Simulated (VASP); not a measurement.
A run of VASP 6.6.1:

The input INCAR:

```
SYSTEM = Re3Pd
  PREC = Accurate
  ENCUT = 520
  EDIFF = 1E-7
  ISMEAR = 0
  SIGMA = 0.1
  LREAL = .FALSE.
  LASPH = .TRUE.
  NELM = 100
  ALGO = Normal
  ISIF = 2
  LWAVE = .FALSE.
  LCHARG = .TRUE.
  GGA = PE
  LELF = .TRUE.
  LVHAR = .TRUE.
  NBANDS = 24
```

KPOINTS

```
Automatic mesh
0
G
  9 9 2
  0 0 0
```

Contents of POSCAR:

```
Re3Pd
1.0
    2.6663809708      0.0000000000      0.0000000000
   -1.3331904855      2.3091536570      0.0000000000
    0.0000000000      0.0000000000      9.1526096358
Re Pd
3 1
Direct
    0.0000000000      0.0000000000      0.5000000000
    0.6666666700      0.3333333300      0.2933647294
    0.6666666700      0.3333333300      0.7066352706
    0.0000000000      0.0000000000      0.0000000000
```

Potentials or basis: VASP PAW PBE potentials, release 64 (Re, Pd).

Launch:

```sh
$ cat potpaw_PBE.64/Re/POTCAR potpaw_PBE.64/Pd/POTCAR > POTCAR
$ mpirun -np 1 vasp_std > vasp.out
```

Hardware: 1 thread of Intel(R) Xeon(R) Platinum 8488C (Sapphire Rapids), with other jobs on the host.

Task: Estimate the wall time of this run.

Result: Run time: 73 s on 1 thread of Intel(R) Xeon(R) Platinum 8488C (Sapphire Rapids) (shared host), peak memory 0.19 GiB. Counts: scf iterations 23, k points 24.
